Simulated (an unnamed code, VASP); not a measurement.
# AlRu in two plane-wave programs

Aim: how closely do two programs agree when they are given the same cell, functional and k mesh? The cell is taken from a series of runs on this material, whose earlier steps may have relaxed, scaled, displaced or heated it; both programs get it as it stands.

Calculated with the unnamed code; plane waves, with VASP 6.6.1 beside it; LDA.

### 1. Set-up

The structure is tetragonal, space group P4/mmm (No. 123). Conventional cell: a = 2.917 Å, b = 2.917 Å, c = 3.072 Å, α = 90.00°, β = 90.00°, γ = 90.00°. Nearest to Al lie 8 Ru at 2.57 Å. Nearest to Ru lie 8 Al at 2.57 Å. Farther neighbours are not listed.

### 2. The unnamed code: zone-centre phonons, LDA

The unnamed code runs on its PAW soft_1 files.

Second derivatives magnify differences that forces hide, and they need a tight electronic threshold.

Contents of input.yaml:

```yaml
crystal:
  lattice:
    - [2.9169042909, 0.0, 0.0]
    - [0.0, 2.9169042909, 0.0]
    - [0.0, 0.0, 3.0717838968]
  atoms:
    - { symbol: Al, position: [0.0, 0.0, 0.0] }
    - { symbol: Ru, position: [0.5, 0.5, 0.5] }
kpoints:
  mp_grid: { grid: [16, 16, 16] }
hamiltonian:
  xc: lda
  pseudopotentials: { kind: paw, paw: { folder: soft_1 }, xc_functional: pbe }
scf:
  occupations: { method: methfessel_paxton, width: 0.2 }
output:
  eigenvalues: true
phonons:
  method: dfpt
```

Launch:

```
$ dft run input.yaml --threads 4 --pin off --max-ram 10240MiB --backend cpu --events-out ev --progress --plain --runs-dir out
```

Numbers of over 12 decimals in the logs are rounded to 6 here.

The log of the run:

```text
zone centre: on kpoints.mp_grid the ground state, and the responses unless they are solved on pairs of k-points, stand on 729 of the mesh's 4096 k-points, reduced under 8 symmetry operations, with k and −k counted as one. Each operation leaves every solved displacement unchanged or reverses it
Engine: dft, aarch64-unknown-linux-gnu
Pseudopotentials: kind: paw
Pseudopotential: Al, paw, valence charge 3, recommended cutoff 420 eV (normal), soft_1/Al.paw
Pseudopotential: Ru, paw, valence charge 16, recommended cutoff 420 eV (normal), soft_1/Ru.paw
Functional definition: SPW92
  exchange = slater_x
  correlation = pw_c
Crystal: 2 atoms, lattice volume = 26.136 Å³
Basis set: ecut = 420 eV, 503 PW (Γ), exchange–correlation on 40×40×48 points (8 copies of the dense FFT grid, shifted against one another)
Bands: 14, of which v1, the nominal top of the filled ones, is band 10 counted from 1 (9 counted from 0)
Symmetry: 16 space group operations
k-points: 729 of 4096 (irreducible under 8 space group operations)
Non-local potential: Al, projectors of the file, l = 0: 2, l = 1: 2, l = 2: 1
Non-local potential: Ru, projectors of the file, l = 0: 3, l = 1: 2, l = 2: 2, l = 3: 1
PAW form: soft (Blöchl's): semilocal exchange-correlation on the pseudo side does not see the compensation charge
PAW frozen core: Al, regenerated for the run's functional, and the local potential with it (the file was generated under x = pbe(κ = 0.804, μ = 0.219515), c = pbe(β = 0.066725))
PAW frozen core: Ru, regenerated for the run's functional, and the local potential with it (the file was generated under x = pbe(κ = 0.804, μ = 0.219515), c = pbe(β = 0.066725))
PAW one-centre angular grid: Al, 110 points (default); XC on 64 Gauss nodes
PAW one-centre angular grid: Ru, 590 points (default); XC on 64 Gauss nodes
Initial density: superposition of atomic densities (chi_scale 0.1, normalization cell, long waves kept (reshape's long-wave potential 0.00 eV rms))
Initial wavefunctions: pseudopotential atomic-orbital guess
Functional: x = slater, c = lda
SCF iter   1: F=—  HF=-6273.523132 eV  |F-HF|=—  |Δ(HF+E_count)|=         —  Δρ=1.17e-1  dr2=4.20e0  ethr=3.10e-3  ⟨swp⟩=4.7  Hψ=49185  notcnv=0
preconditioner: auto → none  [metal: Δε(μ)=0.004 eV  Ē_g=8.922 eV  σ=0.200 eV  W_gap=0.02  n_scr=6 (ndim 8)  ℏωp=24.1 eV  f_vac=0.000  D(μ)=1.41/eV (n_scr^D=18)  sad-step TF]
SCF iter   2: F=—  HF=-6272.833091 eV  |F-HF|=—  |Δ(HF+E_count)|=   6.90e-1  S|Δr|=    0.00e0  Δρ=6.88e-2  dr2=1.53e0  ethr=3.10e-3  ⟨swp⟩=2.9  Hψ=23120  notcnv=0  defer=57
SCF iter   3: F=—  HF=-6272.470206 eV  |F-HF|=—  |Δ(HF+E_count)|=   3.63e-1  S|Δr|=    0.00e0  Δρ=4.10e-3  dr2=4.70e-3  ethr=3.10e-3  ⟨swp⟩=2.0  Hψ=16770  notcnv=0  defer=57
SCF iter   4: F=—  HF=-6272.469661 eV  |F-HF|=—  |Δ(HF+E_count)|=   5.45e-4  S|Δr|=    0.00e0  Δρ=6.30e-4  dr2=4.81e-5  ethr=2.48e-5  ⟨swp⟩=1.2  Hψ=16170  notcnv=0  defer=57
SCF iter   5: F=—  HF=-6272.469667 eV  |F-HF|=—  |Δ(HF+E_count)|=   5.78e-6  S|Δr|=    0.00e0  Δρ=3.02e-4  dr2=1.87e-5  ethr=2.53e-7  ⟨swp⟩=2.1  Hψ=16862  notcnv=0  defer=57
SCF iter   6: F=—  HF=-6272.469660 eV  |F-HF|=—  |Δ(HF+E_count)|=   7.10e-6  S|Δr|=    0.00e0  Δρ=3.66e-5  dr2=8.81e-8  ethr=9.86e-8  ⟨swp⟩=2.7  Hψ=16880  notcnv=0  defer=57
SCF iter   7: F=—  HF=-6272.469661 eV  |F-HF|=—  |Δ(HF+E_count)|=   1.20e-6  S|Δr|=    0.00e0  Δρ=6.46e-6  dr2=6.44e-9  ethr=4.64e-10  ⟨swp⟩=2.1  Hψ=16851  notcnv=0  defer=57
SCF iter   8: F=—  HF=-6272.469661 eV  |F-HF|=—  |Δ(HF+E_count)|=   2.31e-9  S|Δr|=    0.00e0  Δρ=4.99e-7  dr2=3.28e-11  ethr=3.39e-11  ⟨swp⟩=2.1  Hψ=15962  notcnv=0  defer=57
SCF iter   9: F=-6272.469661 eV  HF=-6272.469661 eV  |F-HF|=9.09e-13  |Δ(HF+E_count)|=  1.36e-11  S|Δr|=    0.00e0  Δρ=5.81e-8  dr2=4.19e-13  ethr=1.00e-12  ⟨swp⟩=5.5  Hψ=39239  notcnv=0
the search or the solves at the SCF's close seem to have found levels that the self-consistency loop had missed (the run counts 1). By its estimate they hold under 1e-12 electrons; where the run keeps them, the occupations were computed again with them
SCF 1 converged in 9 iterations: F = -6272.469661 eV  dr2 = 4.19e-13
  greatest PAW one-centre occupation: 1.000 electrons in one spin orbital (limit 2), on the Ru atom at site 1 (counted from 0), in its partial waves of l = 0
DFPT response loops at Γ: preconditioner auto → Kerker (q_TF=auto, 2.587 Å⁻¹) (partly filled bands, converged f_vac=0.000); β = 1.00, the filter's whole step (`scf.mixing.beta` (0.50) is not read by the response loops under this deck's `scf.mixing.preconditioner`; to damp them name `kerker` or `kerker_dos`, under which they read `scf.mixing.beta`, and type it under 1.00, their step now; both keys bind the ground state too); Broyden in place of MSR1
SCF converged after 9 iterations
Stability not checked: this state was not tested for a lower state beside it, because cold or Methfessel-Paxton smearing, or corrected tetrahedra, fill the levels in a way that the test cannot read (fill_not_monotonic; see scf.lower_state_search)
Free energy (F): -6272.469661 eV
Harris-Foulkes:  -6272.469661 eV  (|F-HF|=9.09e-13)
Internal energy: -6272.468256 eV  (E = F + TS)
E sigma→0 (E₀):  -6272.469310 eV
Entropy (-TS):   -0.001405 eV (-0.702 meV/atom)
Fermi energy:    16.219675 eV
--- Per-component energies (eV) ---
  E_band       = -118.355608
  E_kinetic    = 489.492307
  E_local      = -1796.642563  (includes V_loc(G=0)·N_el)
  E_nonlocal   = 431.808286
  E_hartree    = 649.878958
  E_xc         = -208.773149
  E_vxc        = -247.008405  (∫ρ·V_xc dr)
  E_paw        = -3829.021867  (= ΣΔE_a)
  E_vpaw       = -295.763736  (= ΣTr[D̂ρ^β])
  E_aug_tail   = 0.000596  (compensation charges beyond the density's cutoff)
  E_ewald      = -2009.838226
  E_core_change = 0.627401  (= ΣΔE_core)
  E_smearing   = -0.001405  (= −TS)
  E_closure    = 0.000000  (closes the sum)
  Σ components = -6272.469661   (vs F -6272.469661, Δ=0.00e0)
--- Band table (eV; the first three rows and the last of 729) ---
  k-point 0: bands = [... 6 lower, 12.4789, 16.2977, 16.2977, 16.6180, 21.3080, 22.8700, 22.8700, 27.1900]
  k-point 1: bands = [... 6 lower, 12.5017, 16.2200, 16.2200, 16.6254, 21.0099, 23.0095, 23.0095, 27.0091]
  k-point 2: bands = [... 6 lower, 12.5677, 16.0119, 16.0119, 16.6465, 20.3000, 23.4017, 23.4017, 26.5313]
  k-point 728: bands = [... 6 lower, 11.4820, 17.6600, 18.0733, 18.8401, 20.1553, 20.4816, 20.4816, 24.7196]
--- Phonons (Γ-DFPT): 4 representative perturbations + reference, on 729 of 4096 k-points (Σ response iterations 12) ---
  k mesh reduced under 8 symmetry operations, with k and −k counted as one. Each operation leaves every solved displacement unchanged or reverses it
  ASR residual: 1.938e-5 → 0.000e0 eV/Å²; symmetrization residual: 2.652e-6 eV/Å²
  ASR residual per site (eV/Å²): 1.94e-5 1.64e-5
  Γ frequencies (cm⁻¹): 0.00 0.00 0.00 310.76 310.76 322.72
  non-analytic LO–TO correction: not included (Born effective charges unavailable; polar crystals: no LO–TO splitting at Γ)
```

It took 24 s on 4 threads of Arm Neoverse V1, shared host; peak memory 0.94 GiB.

(Continued in part 2 of 2.)

[Lines on the potential files, build, host, timing and source positions are cut from VASP's logs without a mark.]

[Logs are printed without paths, hosts, clocks, repeated set-up lines and the standing remarks that a program may print on its own settings, such as how far it seeks lower states.]

[Hosts, paths, dates, database ids (printed as entryN), source tags and the programs' standing remarks are cut or masked in the printed files.]

[VASP runs that did not converge can be left out without a line of their own.]
